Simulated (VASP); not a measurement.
Here is a VASP 6.6.1 calculation.

Contents of INCAR:

```
AGGAC = 0.0
ALGO = Normal
AMIX = 0.2
AMIX_MAG = 0.8
BMIX = 1E-4
BMIX_MAG = 1E-4
EDIFF = 1E-7
EDIFFG = -0.005
ENCUT = 600
GGA = MK
IBRION = 2
ISIF = 3
ISMEAR = 0
ISPIN = 2
KPAR = 2
LASPH = T
LATTICE_CONSTRAINTS = .TRUE. .TRUE. .FALSE.
LCHARG = F
LMAXMIX = 4
LORBIT = 11
LREAL = F
LUSE_VDW = T
LWAVE = F
MAGMOM = 0 0 0 0 2 2
NELM = 150
NSW = 90
PARAM1 = 0.1234
PARAM2 = 0.711357
PREC = Accurate
SIGMA = 0.03
ZAB_VDW = -1.8867
```

KPOINTS

```
k-points
0
Gamma
  12 12 1
```

POSCAR

```
VSe2                                    
1.0
    3.3233310854     -0.0000000000      0.0000000000
   -1.6616655427      2.8780891454      0.0000000000
    0.0000000000      0.0000000000     27.2010000000
  Se              V             
     4     2
Direct
     0.6666666699999979    0.3333333300000021    0.3293236215960987
     0.3333333300000021    0.6666666699999979    0.4451368905778305
     0.6666666699999979    0.3333333300000021    0.5548631094221695
     0.3333333300000021    0.6666666699999979    0.6706763784039015
     0.0000000000000000    0.0000000000000000    0.3874894459573629
     0.0000000000000000    0.0000000000000000    0.6125105540426371
```

Potentials or basis: VASP PAW PBE potentials, release 64 (Se, V_sv).

Launch:

```sh
$ cat potpaw_PBE.64/Se/POTCAR potpaw_PBE.64/V_sv/POTCAR > POTCAR
$ mpirun -np 2 vasp_std > vasp.out
```

Problem. What does it give for the site moments?

Solution. Se -0.03, -0.02; V +0.52 μB.

Problem. What does it give for the band gap on the k mesh?

Solution. None (metal or under the smearing width).

Final structure:
```
Se V
1.0
     3.32333    0.00000    0.00000
    -1.66167    2.87809    0.00000
     0.00000    0.00000   27.20100
Se V
4 2
Direct
  0.66667 0.33333 0.32932
  0.33333 0.66667 0.44514
  0.66667 0.33333 0.55486
  0.33333 0.66667 0.67068
  0.00000 0.00000 0.38749
  0.00000 0.00000 0.61251
```

Caveat: the relaxation stopped at its first step, so nothing moved.

The rev-vdW-DF2 cell relaxation behind this (6 atoms in its input) needed 16 min of wall time on 2 MPI ranks of Intel Xeon Platinum 8259CL (Skylake/Cascade Lake). The host was shared with other jobs, which can slow a run.
